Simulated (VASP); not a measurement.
# Th3P4 (I-43d) in VASP: settings compared

The runs below take Th3P4 through electric field gradients, with LDA, PBEsol.

All numbers are computed with VASP 6.6.1; they aren't measurements. Logs are shortened: lines on timing, memory, paths and dates and some standing lists are left out, and cuts for length are marked.

### Step 1. The cell of the first run

It takes space group I-43d (No. 220, cubic). Conventional cell: a = 8.617 Å, b = 8.617 Å, c = 8.617 Å, α = 90.00°, β = 90.00°, γ = 90.00°. Within 4.1 Å of Th (site symmetry -4) lie 8 P at 2.94 to 3.03 Å and 8 Th at 4.03 Å. P (site symmetry 3) has 6 Th at 2.94 to 3.03 Å and 5 P at 3.25 to 3.73 Å within 3.9 Å.

### Step 2. Electric field gradients, LDA

Input file INCAR:

```
SYSTEM = Th3P4
ALGO = Normal ; EDIFF = 1E-8
ENCUT = 400 ; GGA = CA
GGA_COMPAT = .False. ; ISIF = 2
ISMEAR = -1 ; LASPH = .True.
LCHARG = .False. ; LEFG = .True.
LMAXMIX = 6 ; LREAL = .False.
LWAVE = .False. ; NBANDS = 69
NELM = 200 ; PREC = Accurate
SIGMA = 0.02
```

Input file KPOINTS:

```
k-points
0
Gamma
  4 4 4
  0 0 0
```

Input file POSCAR:

```
Th3P4
1.0
   -4.3085000000      4.3085000000      4.3085000000
    4.3085000000     -4.3085000000      4.3085000000
    4.3085000000      4.3085000000     -4.3085000000
Th P
6 8
Direct
    0.2500000000      0.6250000000      0.3750000000
    0.3750000000      0.2500000000      0.6250000000
    0.7500000000      0.8750000000      0.1250000000
    0.1250000000      0.7500000000      0.8750000000
    0.6250000000      0.3750000000      0.2500000000
    0.8750000000      0.1250000000      0.7500000000
    0.1565712402      0.1565712402      0.1565712402
    0.8434287598      0.5000000000      0.0000000000
    0.5000000000      0.0000000000      0.3434287598
    0.0000000000      0.8434287598      0.5000000000
    0.3434287598      0.5000000000      0.0000000000
    0.6565712402      0.6565712402      0.6565712402
    0.0000000000      0.3434287598      0.5000000000
    0.5000000000      0.0000000000      0.8434287598
```

Potentials or basis: VASP PAW LDA potentials, release 64 (Th, P).

Started as:

```console
$ cat potpaw_LDA.64/Th/POTCAR potpaw_LDA.64/P/POTCAR > POTCAR
$ mpirun -np 1 vasp_std > vasp.out
```

OUTCAR:

```text
SYSTEM = Th3P4
   EDIFF = 1E-8
   ENCUT = 400
   GGA = CA
   ISIF = 2
   ISMEAR = -1
   LASPH = .True.
   LREAL = .False.
   NELM = 200
   PREC = Accurate

 ion  position               nearest neighbor table
   1  0.250  0.625  0.375-   8 2.94   9 2.94  12 2.94  13 2.94  11 3.03   7 3.03  10 3.03  14 3.03

   2  0.375  0.250  0.625-   9 2.94  11 2.94  12 2.94  10 2.94   7 3.03   8 3.03  13 3.03  14 3.03

   3  0.750  0.875  0.125-   7 2.94  10 2.94  14 2.94  11 2.94   9 3.03  12 3.03  13 3.03   8 3.03
[... 7 lines left out ...]
   7  0.157  0.157  0.157-   3 2.94   4 2.94   6 2.94   2 3.03   5 3.03   1 3.03
   8  0.843  0.500  0.000-   1 2.94   6 2.94   4 2.94   2 3.03   5 3.03   3 3.03
   9  0.500  0.000  0.343-   1 2.94   2 2.94   6 2.94   4 3.03   5 3.03   3 3.03
  10  0.000  0.843  0.500-   3 2.94   6 2.94   2 2.94   4 3.03   5 3.03   1 3.03
  11  0.343  0.500  0.000-   2 2.94   5 2.94   3 2.94   4 3.03   1 3.03   6 3.03
  12  0.657  0.657  0.657-   1 2.94   2 2.94   5 2.94   4 3.03   3 3.03   6 3.03
  13  0.000  0.343  0.500-   4 2.94   5 2.94   1 2.94   2 3.03   3 3.03   6 3.03
  14  0.500  0.000  0.843-   3 2.94   4 2.94   5 2.94   2 3.03   1 3.03   6 3.03

  LATTYP: Found a body centered cubic cell.
 ALAT       =     8.6170000000

  Lattice vectors:

 A1 = (  -4.3085000000,   4.3085000000,   4.3085000000)
 A2 = (   4.3085000000,  -4.3085000000,   4.3085000000)
 A3 = (   4.3085000000,   4.3085000000,  -4.3085000000)

Analysis of symmetry for initial positions (statically):
=====================================================================
 Subroutine PRICEL returns:
 Original cell was already a primitive cell.

 Routine SETGRP: Setting up the symmetry group for a
 body centered cubic supercell.

 Subroutine GETGRP returns: Found 24 space group operations
 (whereof  3 operations were pure point group operations)
 out of a pool of 48 trial point group operations.

The static configuration has the point symmetry C_3 .
 The point group associated with its full space group is T_d .

Analysis of symmetry for dynamics (positions and initial velocities):
=====================================================================
 Subroutine PRICEL returns:
 Original cell was already a primitive cell.

 Routine SETGRP: Setting up the symmetry group for a
 body centered cubic supercell.

 Subroutine GETGRP returns: Found 24 space group operations
 (whereof  3 operations were pure point group operations)
 out of a pool of 48 trial point group operations.

The dynamic configuration has the point symmetry C_3 .
 The point group associated with its full space group is T_d .

 Subroutine INISYM returns: Found 24 space group operations
 (whereof  3 operations are pure point group operations),
 and found     1 'primitive' translations

----------------------------------------------------------------------------------------

                                     Primitive cell

  volume of cell :     319.9177

  direct lattice vectors                    reciprocal lattice vectors
    -4.308500000  4.308500000  4.308500000     0.000000000  0.116049669  0.116049669
     4.308500000 -4.308500000  4.308500000     0.116049669  0.000000000  0.116049669
     4.308500000  4.308500000 -4.308500000     0.116049669  0.116049669  0.000000000

  length of vectors
     7.462540904  7.462540904  7.462540904     0.164119016  0.164119016  0.164119016

  position of ions in fractional coordinates (direct lattice)
     0.250000000  0.625000000  0.375000000
     0.375000000  0.250000000  0.625000000
     0.750000000  0.875000000  0.125000000
     0.125000000  0.750000000  0.875000000
     0.625000000  0.375000000  0.250000000
     0.875000000  0.125000000  0.750000000
     0.156571240  0.156571240  0.156571240
     0.843428760  0.500000000  0.000000000
     0.500000000  0.000000000  0.343428760
     0.000000000  0.843428760  0.500000000
[... 107 lines left out ...]
 non-spin polarized calculation
  energy-cutoff  :      400.00
  volume of cell :      319.92
 maximum number of plane-waves:      5858
 NGX is ok and might be reduce to    50
   NGX = 25   NGY = 25   NGZ = 25

 number of electron     111.9999999 magnetization

 Free energy of the ion-electron system (eV)
  ---------------------------------------------------
  ext. energy  EPLUGINS =         0.00000000
  ---------------------------------------------------
  free energy    TOTEN  =      -117.82189978 eV

  energy without entropy =     -117.82147476  energy(sigma->0) =     -117.82168727

 E-fermi :   7.2117     XC(G=0): -10.9889

 val. band max:        7.1000491561   @ k =  -0.2500   0.2500   0.2500
 cond. band min:       7.2813011803   @ k =   0.0000   0.0000   0.0000
 fundamental gap:      0.1812520242
 Fermi energy:         7.2116992199

 k-point     1 :       0.0000    0.0000    0.0000
  band No.  band energies     occupation
      1     -31.7520      2.00000
      2     -31.7101      2.00000
      3     -31.7101      2.00000
      4     -31.7101      2.00000
      5     -31.6947      2.00000
      6     -31.6947      2.00000
[... 557 lines left out ...]
     67       9.3241      0.00000
     68       9.3258      0.00000
 [bands above 68 left out]

------------------------ aborting loop because EDIFF is reached ----------------------------------------

  FORCE on cell =-STRESS in cart. coord.  units (eV):
  Direction    XX          YY          ZZ          XY          YZ          ZX
  --------------------------------------------------------------------------------------
  -------------------------------------------------------------------------------------
  Total       -7.9092964     -7.9092964     -7.9092964     -0.0000000     -0.0000000     -0.0000000
  in kB      -39.6104840    -39.6104840    -39.6104840     -0.0000000     -0.0000000     -0.0000000
  external PRESSURE =     -39.6104840 kB  Pullay stress =       0.0000000 kB

 VOLUME and BASIS-vectors are now :
 -----------------------------------------------------------------------------
  energy-cutoff  :      400.00
  volume of cell :      319.92
      direct lattice vectors                 reciprocal lattice vectors
    -4.308500000  4.308500000  4.308500000     0.000000000  0.116049669  0.116049669
     4.308500000 -4.308500000  4.308500000     0.116049669  0.000000000  0.116049669
     4.308500000  4.308500000 -4.308500000     0.116049669  0.116049669  0.000000000

 POSITION                                       TOTAL-FORCE (eV/Angst)
 -----------------------------------------------------------------------------------
      3.23138     -0.00000      2.15425        -0.000000     -0.000000      0.000000
      2.15425      3.23138      0.00000        -0.000000     -0.000000      0.000000
      1.07712      0.00000      6.46275        -0.000000     -0.000000      0.000000
      6.46275      1.07712      0.00000        -0.000000     -0.000000      0.000000
     -0.00000      2.15425      3.23138        -0.000000     -0.000000      0.000000
      0.00000      6.46275      1.07713        -0.000000     -0.000000      0.000000
      0.67459      0.67459      0.67459         0.051917      0.051917      0.051917
     -1.47966      1.47966      5.78816         0.051917     -0.051917     -0.051917
     -0.67459      3.63391      0.67459        -0.051917     -0.051917      0.051917
      5.78816     -1.47966      1.47966        -0.051917      0.051917     -0.051917
      0.67459     -0.67459      3.63391         0.051917     -0.051917     -0.051917
      2.82884      2.82884      2.82884         0.051917      0.051917      0.051917
      3.63391      0.67459     -0.67459        -0.051917      0.051917     -0.051917
      1.47966      5.78816     -1.47966        -0.051917     -0.051917      0.051917
 -----------------------------------------------------------------------------------
    total drift:                               -0.000001     -0.000001     -0.000002

  FREE ENERGIE OF THE ION-ELECTRON SYSTEM (eV)
  ---------------------------------------------------
  free  energy   TOTEN  =      -117.8218997837 eV

  energy  without entropy=     -117.8214747568  energy(sigma->0) =     -117.82168727

 Electric field gradients (V/A^2)
---------------------------------------------------------------------
 ion       V_xx      V_yy      V_zz      V_xy      V_xz      V_yz
---------------------------------------------------------------------
   1      25.144   -12.572   -12.572    -0.000    -0.000    -0.000
   2     -12.572    25.144   -12.572    -0.000    -0.000    -0.000
   3      25.144   -12.572   -12.572    -0.000    -0.000    -0.000
   4     -12.572    25.144   -12.572    -0.000    -0.000    -0.000
   5     -12.572   -12.572    25.144    -0.000    -0.000    -0.000
   6     -12.572   -12.572    25.144    -0.000    -0.000    -0.000
   7      -0.000     0.000    -0.000    -3.288    -3.288    -3.288
   8       0.000    -0.000    -0.000     3.288     3.288    -3.287
   9      -0.000    -0.000     0.000    -3.287     3.288     3.288
  10      -0.000     0.000    -0.000     3.288    -3.287     3.288
  11       0.000    -0.000    -0.000     3.288     3.288    -3.287
  12       0.000    -0.000    -0.000    -3.288    -3.288    -3.288
  13      -0.000     0.000    -0.000     3.288    -3.287     3.288
  14      -0.000    -0.000     0.000    -3.287     3.288     3.288
---------------------------------------------------------------------

 Electric field gradients after diagonalization (V/A^2)
 (convention: |V_zz| > |V_xx| > |V_yy|)
----------------------------------------------------------------------
 ion       V_xx      V_yy      V_zz     asymmetry (V_yy - V_xx)/ V_zz
----------------------------------------------------------------------
   1     -12.572   -12.572    25.144       0.000
   2     -12.572   -12.572    25.144       0.000
   3     -12.572   -12.572    25.144       0.000
   4     -12.572   -12.572    25.144       0.000
   5     -12.572   -12.572    25.144       0.000
   6     -12.572   -12.572    25.144       0.000
   7       3.288     3.288    -6.575       0.000
   8       3.289     3.287    -6.576       0.000
   9       3.289     3.287    -6.576       0.000
  10       3.289     3.287    -6.576       0.000
  11       3.289     3.287    -6.576       0.000
  12       3.288     3.288    -6.575       0.000
  13       3.289     3.287    -6.576       0.000
  14       3.289     3.287    -6.576       0.000
----------------------------------------------------------------------

           NMR quadrupolar parameters

 Cq : quadrupolar parameter    Cq=e*Q*V_zz/h
 eta: asymmetry parameters     (V_yy - V_xx)/ V_zz
 Q  : nuclear electric quadrupole moment in mb (millibarn)
----------------------------------------------------------------------
 ion       Cq(MHz)       eta       Q (mb)
----------------------------------------------------------------------
   1       0.061       0.000       1.000
   2       0.061       0.000       1.000
   3       0.061       0.000       1.000
   4       0.061       0.000       1.000
   5       0.061       0.000       1.000
   6       0.061       0.000       1.000
   7      -0.016       0.000       1.000
   8      -0.016       0.000       1.000
   9      -0.016       0.000       1.000
  10      -0.016       0.000       1.000
  11      -0.016       0.000       1.000
  12      -0.016       0.000       1.000
  13      -0.016       0.000       1.000
  14      -0.016       0.000       1.000
----------------------------------------------------------------------
```

It took 5.3 min on 1 thread of Intel Xeon 8259CL, shared host; peak memory 0.32 GiB.

Results:

| Item | Value |
| --- | --- |
| Free energy | -117.8219 eV |
| Pressure | -4.0 GPa |
| Largest force | 0.090 eV/Å |
| Band gap on the k mesh | 0.18 eV (least direct gap 0.37 eV) |
| Largest electric field gradient by atom | Th +25.1; P -6.6 V/Å² |

Forces in eV/Å, atoms in the order of the input:
```
Th   0.000  0.000  0.000
Th   0.000  0.000  0.000
Th   0.000  0.000  0.000
Th   0.000  0.000  0.000
Th   0.000  0.000  0.000
Th   0.000  0.000  0.000
P    0.052  0.052  0.052
P    0.052 -0.052 -0.052
P   -0.052 -0.052  0.052
P   -0.052  0.052 -0.052
P    0.052 -0.052 -0.052
P    0.052  0.052  0.052
P   -0.052  0.052 -0.052
P   -0.052 -0.052  0.052
```

Electric field gradients, principal values (V/Å²):
```tsv
atom	least	middle	greatest (by size)
1 Th	-12.572	-12.572	25.144
2 Th	-12.572	-12.572	25.144
3 Th	-12.572	-12.572	25.144
4 Th	-12.572	-12.572	25.144
5 Th	-12.572	-12.572	25.144
6 Th	-12.572	-12.572	25.144
7 P	3.288	3.288	-6.575
8 P	3.287	3.289	-6.576
9 P	3.287	3.289	-6.576
10 P	3.287	3.289	-6.576
11 P	3.287	3.289	-6.576
12 P	3.288	3.288	-6.575
13 P	3.287	3.289	-6.576
14 P	3.287	3.289	-6.576
```

Caveat: the cell stands under tension; without QUAD_EFG the Cq values of the log hold for a quadrupole moment of 1 mb, not for the nuclei; spin-orbit coupling is left out, which moves the levels of the heavy elements. A k mesh can miss the band edges.

(Continued in part 2 of 2.)
